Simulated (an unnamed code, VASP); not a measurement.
**GaN: VASP beside the unnamed code**

One calculation is typed for both programs; each brings its own data sets. How far apart do they land? The cell is taken from a series of runs on this material, whose earlier steps may have relaxed, scaled, displaced or heated it; both programs get it as it stands.

Method: plane waves, with VASP 6.6.1 beside it; PBE, in the unnamed code.

### Step 1. Starting point

Symmetry: P6_3mc, No. 186, hexagonal system. The conventional cell has a = 3.261 Å, b = 3.261 Å, c = 5.313 Å, α = 90.00°, β = 90.00°, γ = 120.00°. Nearest to N lie 4 Ga at 1.99 to 2.00 Å. Ga has 4 N at 1.99 to 2.00 Å nearest. Farther neighbours and most contacts between anions are not listed.

As a file:

```xyz
4
Lattice="3.2609 0.0000 0.0000 -1.6305 2.8241 0.0000 0.0000 0.0000 5.3127" Properties=species:S:1:pos:R:3 pbc="T T T"
N     0.0000    1.8827    1.9972
N     1.6305    0.9414    4.6536
Ga    0.0000    1.8827    5.3078
Ga    1.6305    0.9414    2.6515
```

### Step 2. VASP: zone-centre phonons, PBE

Second derivatives magnify differences that forces hide, and they need a tight electronic threshold.

Lines of VASP's logs that name or quote its potential files are left out.

Contents of INCAR:

```
SYSTEM = GaN
PREC = Accurate
ENCUT = 600
EDIFF = 1E-08
NELM = 120
ISMEAR = 0
SIGMA = 0.01
LREAL = .FALSE.
ALGO = Normal
GGA = PE
NBANDS = 24
LORBIT = 11
LWAVE = .FALSE.
LCHARG = .FALSE.
ISIF = 2
IBRION = 8
LEPSILON = .TRUE.
LASPH = .TRUE.
GGA_COMPAT = .FALSE.
EFERMI = MIDGAP
KPAR = 2
```

Contents of POSCAR:

```
GaN
1.0
    3.2609329965      0.0000000000      0.0000000000
   -1.6304664983      2.8240508150      0.0000000000
    0.0000000000      0.0000000000      5.3127345252
N Ga
2 2
Direct
    0.3333333334      0.6666666668      0.3759255166
    0.6666666668      0.3333333334      0.8759255166
    0.3333333334      0.6666666668      0.9990744834
    0.6666666668      0.3333333334      0.4990744834
```

Contents of KPOINTS:

```
Automatic mesh
0
Gamma
18 18 8
0 0 0
```

The projector-augmented-wave data sets are N and Ga_d (PBE family, release 64).

On the command line:

```console
$ mpirun -np 2 vasp_std
```

Numbers of over 12 decimals in the logs are rounded to 6 here.

What it wrote:

```text
[banner, memory and clock lines left out]
running    2 mpi-ranks, on    1 nodes
 distrk:  each k-point on    1 cores,    2 groups
 distr:  one band on    1 cores,    1 groups

 POSCAR found type information on POSCAR N Ga
 POSCAR found :  2 types and       4 ions
 LDA part: xc-table for (Slater+PW92), standard interpolation
 POSCAR, INCAR and KPOINTS ok, starting setup
 FFT: planning ... GRIDC
 FFT: planning ... GRID_SOFT
 FFT: planning ... GRID
 WAVECAR not read
 entering main loop
       N       E                     dE             d eps       ncg     rms          rms(c)
DAV:   1     0.293860472329E+03    0.29386E+03   -0.19727E+04  9384   0.298E+03
DAV:   2     0.889602185127E+01   -0.28496E+03   -0.27241E+03  9880   0.556E+02
DAV:   3    -0.268848594730E+02   -0.35781E+02   -0.35393E+02 10712   0.153E+02
DAV:   4    -0.280839559484E+02   -0.11991E+01   -0.11965E+01 11120   0.315E+01
DAV:   5    -0.281066544677E+02   -0.22699E-01   -0.22688E-01 10768   0.381E+00    0.106E+01
DAV:   6    -0.242132291599E+02    0.38934E+01   -0.12846E+01 15048   0.511E+01    0.305E+00
DAV:   7    -0.243145681164E+02   -0.10134E+00   -0.14784E+00  9488   0.107E+01    0.263E+00
DAV:   8    -0.243130040558E+02    0.15641E-02   -0.22302E-01 14840   0.613E+00    0.878E-01
DAV:   9    -0.242945327411E+02    0.18471E-01   -0.74954E-02 14872   0.441E+00    0.386E-01
DAV:  10    -0.242953350813E+02   -0.80234E-03   -0.58111E-03  9568   0.638E-01    0.834E-02
DAV:  11    -0.242952309263E+02    0.10416E-03   -0.14161E-03 13008   0.686E-01    0.628E-02
DAV:  12    -0.242952416123E+02   -0.10686E-04   -0.14482E-04  9448   0.892E-02    0.645E-02
DAV:  13    -0.242952609654E+02   -0.19353E-04   -0.16955E-05 15360   0.432E-02    0.906E-02
DAV:  14    -0.242952344570E+02    0.26508E-04   -0.36743E-04 14312   0.201E-01    0.519E-02
DAV:  15    -0.242952328973E+02    0.15597E-05   -0.31945E-05  9568   0.400E-02    0.442E-02
DAV:  16    -0.242952291074E+02    0.37899E-05   -0.47023E-06 14368   0.185E-02    0.300E-02
DAV:  17    -0.242952268472E+02    0.22602E-05   -0.75139E-06 14888   0.254E-02    0.822E-03
DAV:  18    -0.242952268331E+02    0.14115E-07   -0.16382E-06 13736   0.996E-03    0.205E-03
DAV:  19    -0.242952268230E+02    0.10107E-07   -0.65628E-08  9368   0.183E-03    0.238E-03
DAV:  20    -0.242952268083E+02    0.14724E-07   -0.33721E-09  4952   0.591E-04    0.309E-03
DAV:  21    -0.242952268481E+02   -0.39849E-07   -0.79292E-08 10280   0.282E-03    0.940E-04
DAV:  22    -0.242952268717E+02   -0.23538E-07   -0.23359E-08  7616   0.117E-03    0.141E-04
DAV:  23    -0.242952268758E+02   -0.41173E-08   -0.33818E-09  4840   0.452E-04
   1 F= -.24295227E+02 E0= -.24295227E+02  d E =0.000000E+00
 Linear response reoptimize wavefunctions to high precision
DAV:   1    -0.242952268781E+02   -0.23383E-08   -0.70595E-10  4920   0.273E-04
DAV:   2    -0.242952268781E+02   -0.36380E-10   -0.34931E-10  4760   0.161E-04
 Linear response G [H, r] |phi>, progress :
  Direction:   1
       N       E                     dE             d eps       ncg     rms
 LRF_COMMUTATOR internal error: the vector H(1)-e(1) S(1) |phi(0)> is not orthog
 onal to |phi(0)> (-1.002187985360767E-004,-3.920475055707584E-016)
 LRF_COMMUTATOR internal error: the vector H(1)-e(1) S(1) |phi(0)> is not orthog
 onal to |phi(0)> (1.002187910993380E-004,3.706236706424448E-015)
RMM:   1    -0.859978318611E+02   -0.85998E+02    0.15366E+02 10493   0.327E+02
 LRF_COMMUTATOR internal error: the vector H(1)-e(1) S(1) |phi(0)> is not orthog
 onal to |phi(0)> (-1.031649403031749E-004,-2.515349040166370E-015)
 LRF_COMMUTATOR internal error: the vector H(1)-e(1) S(1) |phi(0)> is not orthog
 onal to |phi(0)> (1.031649401385948E-004,3.278627369596165E-016)
 LRF_COMMUTATOR internal error: the vector H(1)-e(1) S(1) |phi(0)> is not orthog
 onal to |phi(0)> (-1.035363652130070E-004,2.021820211250969E-015)
 LRF_COMMUTATOR internal error: the vector H(1)-e(1) S(1) |phi(0)> is not orthog
 onal to |phi(0)> (1.035363652400756E-004,3.764349942869671E-015)
 LRF_COMMUTATOR internal error: the vector H(1)-e(1) S(1) |phi(0)> is not orthog
 onal to |phi(0)> (-1.035019282096712E-004,-5.204170427930421E-016)
 LRF_COMMUTATOR internal error: the vector H(1)-e(1) S(1) |phi(0)> is not orthog
 onal to |phi(0)> (1.035019280649224E-004,-5.182486384480711E-016)
 LRF_COMMUTATOR internal error: the vector H(1)-e(1) S(1) |phi(0)> is not orthog
 onal to |phi(0)> (-1.035029408361157E-004,-1.235123114895487E-015)
 LRF_COMMUTATOR internal error: the vector H(1)-e(1) S(1) |phi(0)> is not orthog
 onal to |phi(0)> (1.035029333925491E-004,4.070094955510584E-015)
 LRF_COMMUTATOR internal error: the vector H(1)-e(1) S(1) |phi(0)> is not orthog
 onal to |phi(0)> (-1.008621213689628E-004,-1.528291382335567E-015)
 LRF_COMMUTATOR internal error: the vector H(1)-e(1) S(1) |phi(0)> is not orthog
 onal to |phi(0)> (1.008621213608313E-004,-2.589942149633373E-015)
 LRF_COMMUTATOR internal error: the vector H(1)-e(1) S(1) |phi(0)> is not orthog
[...]
Direction:   2
       N       E                     dE             d eps       ncg     rms          rms(c)
RMM:   1    -0.106953884884E+00   -0.10695E+00    0.34896E+00 36542   0.924E+00
RMM:   2    -0.702695202068E+00   -0.59574E+00   -0.20657E-01 65794   0.225E+00    0.133E+00
[...]
RMM:   4    -0.232428342231E+00   -0.13119E-02   -0.40421E-04119800   0.130E-01    0.163E-02
RMM:   5    -0.232545524089E+00   -0.11718E-03   -0.26017E-05125373   0.398E-02    0.364E-03
RMM:   6    -0.232463453837E+00    0.82070E-04   -0.24025E-06119836   0.120E-02    0.163E-03
RMM:   7    -0.232449029164E+00    0.14425E-04   -0.20392E-07125337   0.352E-03    0.314E-04
RMM:   8    -0.232444542260E+00    0.44869E-05   -0.53609E-09124998   0.108E-03    0.690E-05
RMM:   9    -0.232444601695E+00   -0.59435E-07    0.35279E-08127667   0.352E-04    0.390E-05
RMM:  10    -0.232443771101E+00    0.83059E-06   -0.12580E-08125108   0.138E-04    0.484E-06
RMM:  11    -0.232443809295E+00   -0.38194E-07   -0.74682E-10129668   0.445E-05    0.192E-06
RMM:  12    -0.232443779959E+00    0.29336E-07    0.14980E-09129085   0.166E-05    0.596E-07
RMM:  13    -0.232443781481E+00   -0.15218E-08   -0.53906E-10124843   0.658E-06    0.170E-07
 first order change of Fermi-energy  -0.22797E+00
 force on displaced ion       1 direction 1 : -10.919   0.000  -0.000
 Born effective charge ion    1 direction 1 :  -2.650   0.000  -0.000
 Linear response progress:
  Degree of freedom:   2/  4
       N       E                     dE             d eps       ncg     rms          rms(c)
RMM:   1    -0.246416001682E+00   -0.24642E+00    0.18846E-01 33111   0.319E+00
RMM:   2    -0.244133407556E+00    0.22826E-02   -0.16376E-02 21612   0.104E+00    0.127E-01
RMM:   3    -0.244802642570E+00   -0.66924E-03   -0.21453E-03 23796   0.349E-01    0.602E-02
RMM:   4    -0.245705836030E+00   -0.90319E-03   -0.41835E-04 24467   0.142E-01    0.186E-02
RMM:   5    -0.245872742516E+00   -0.16691E-03   -0.12700E-05 25537   0.429E-02    0.804E-03
RMM:   6    -0.245920339135E+00   -0.47597E-04    0.14155E-05 24864   0.155E-02    0.174E-03
RMM:   7    -0.245914039857E+00    0.62993E-05   -0.30411E-06 24151   0.567E-03    0.819E-04
RMM:   8    -0.245907349826E+00    0.66900E-05    0.97110E-07 24381   0.216E-03    0.274E-04
RMM:   9    -0.245905469165E+00    0.18807E-05    0.10700E-06 24775   0.828E-04    0.446E-05
RMM:  10    -0.245905403977E+00    0.65188E-07    0.43098E-07 25839   0.287E-04    0.159E-05
RMM:  11    -0.245905595202E+00   -0.19122E-06    0.19318E-08 25961   0.928E-05    0.663E-06
RMM:  12    -0.245905612849E+00   -0.17648E-07    0.41324E-08 24179   0.424E-05    0.261E-06
RMM:  13    -0.245905615815E+00   -0.29659E-08    0.43057E-10 26251   0.177E-05    0.778E-07
 first order change of Fermi-energy  -0.21183E+00
 force on displaced ion       1 direction 3 :   0.000   0.000 -14.650
 Born effective charge ion    1 direction 3 :  -0.000  -0.000  -2.798
 Linear response progress:
  Degree of freedom:   3/  4
       N       E                     dE             d eps       ncg     rms          rms(c)
RMM:   1    -0.161849917787E+00   -0.16185E+00    0.18998E-01 84033   0.765E+00
RMM:   2    -0.160043516343E+00    0.18064E-02   -0.43176E-02119607   0.156E+00    0.540E-02
RMM:   3    -0.160026276350E+00    0.17240E-04   -0.27717E-03125918   0.384E-01    0.335E-02
RMM:   4    -0.159673149342E+00    0.35313E-03   -0.26560E-04128315   0.130E-01    0.538E-03
RMM:   5    -0.159643133974E+00    0.30015E-04   -0.63862E-05133732   0.450E-02    0.226E-03
RMM:   6    -0.159640272097E+00    0.28619E-05   -0.12583E-05132922   0.177E-02    0.675E-04
RMM:   7    -0.159643328898E+00   -0.30568E-05   -0.81906E-06135768   0.739E-03    0.267E-04
RMM:   8    -0.159644090646E+00   -0.76175E-06   -0.18302E-06134784   0.336E-03    0.366E-05
RMM:   9    -0.159644290846E+00   -0.20020E-06   -0.21025E-06136633   0.162E-03    0.224E-05
RMM:  10    -0.159644338340E+00   -0.47494E-07   -0.10954E-06136133   0.848E-04    0.840E-06
RMM:  11    -0.159644354939E+00   -0.16599E-07   -0.11073E-06136137   0.469E-04    0.601E-06
RMM:  12    -0.159644310661E+00    0.44279E-07   -0.52762E-07136103   0.277E-04    0.950E-07
RMM:  13    -0.159644322116E+00   -0.11456E-07   -0.61099E-07134267   0.169E-04    0.268E-06
RMM:  14    -0.159644287679E+00    0.34438E-07   -0.30926E-07135103   0.107E-04    0.563E-06
RMM:  15    -0.159644298649E+00   -0.10971E-07   -0.34836E-07126421   0.705E-05    0.497E-06
RMM:  16    -0.159644276512E+00    0.22137E-07   -0.10840E-07113016   0.473E-05    0.526E-06
RMM:  17    -0.159644281516E+00   -0.50035E-08   -0.16429E-07 82629   0.324E-05    0.596E-06
 first order change of Fermi-energy  -0.36002E+00
 force on displaced ion       3 direction 1 : -10.649   0.000  -0.000
 Born effective charge ion    3 direction 1 :   2.651  -0.000   0.000
 Linear response progress:
  Degree of freedom:   4/  4
       N       E                     dE             d eps       ncg     rms          rms(c)
RMM:   1    -0.174981015769E+00   -0.17498E+00    0.21380E-01 17181   0.781E+00
RMM:   2    -0.171408758649E+00    0.35723E-02   -0.42046E-02 23881   0.158E+00    0.824E-02
RMM:   3    -0.171320912573E+00    0.87846E-04   -0.30567E-03 25590   0.410E-01    0.425E-02
RMM:   4    -0.170896712425E+00    0.42420E-03   -0.28872E-04 26141   0.142E-01    0.192E-02
RMM:   5    -0.170756905736E+00    0.13981E-03   -0.54542E-05 26154   0.581E-02    0.550E-03
RMM:   6    -0.170746798506E+00    0.10107E-04    0.49974E-05 25779   0.220E-02    0.340E-03
RMM:   7    -0.170765964982E+00   -0.19166E-04   -0.17209E-05 26531   0.844E-03    0.890E-04
RMM:   8    -0.170766901551E+00   -0.93657E-06    0.14077E-05 25995   0.342E-03    0.244E-04
RMM:   9    -0.170770548985E+00   -0.36474E-05   -0.24457E-06 26836   0.157E-03    0.808E-05
RMM:  10    -0.170770341712E+00    0.20727E-06    0.51147E-06 26405   0.740E-04    0.341E-05
RMM:  11    -0.170770749429E+00   -0.40772E-06    0.82160E-07 27608   0.337E-04    0.114E-05
RMM:  12    -0.170770709710E+00    0.39719E-07    0.14687E-06 25416   0.156E-04    0.470E-06
RMM:  13    -0.170770795920E+00   -0.86210E-07    0.91812E-07 26699   0.825E-05    0.188E-06
RMM:  14    -0.170770835455E+00   -0.39535E-07    0.66251E-07 27192   0.425E-05    0.713E-07
RMM:  15    -0.170770857117E+00   -0.21662E-07    0.44102E-07 26827   0.229E-05    0.273E-07
RMM:  16    -0.170770886070E+00   -0.28953E-07    0.17985E-07 21989   0.130E-05    0.120E-07
RMM:  17    -0.170770892827E+00   -0.67577E-08    0.12401E-07 18618   0.814E-06    0.672E-08
 first order change of Fermi-energy   0.21165E+00
 force on displaced ion       3 direction 3 :   0.000  -0.000 -16.787
 Born effective charge ion    3 direction 3 :  -0.000  -0.000   2.798
 Born effective charges drift removed
 Linear response finished
```

[end of part 1 of 3]

[Lines on the potential files, build, host, timing and source positions are cut from VASP's logs without a mark.]

[Logs are printed without paths, hosts, clocks, repeated set-up lines and the standing remarks that a program may print on its own settings, such as how far it seeks lower states.]

[Hosts, paths, dates, database ids (printed as entryN), source tags and the programs' standing remarks are cut or masked in the printed files.]

[VASP runs that did not converge can be left out without a line of their own.]
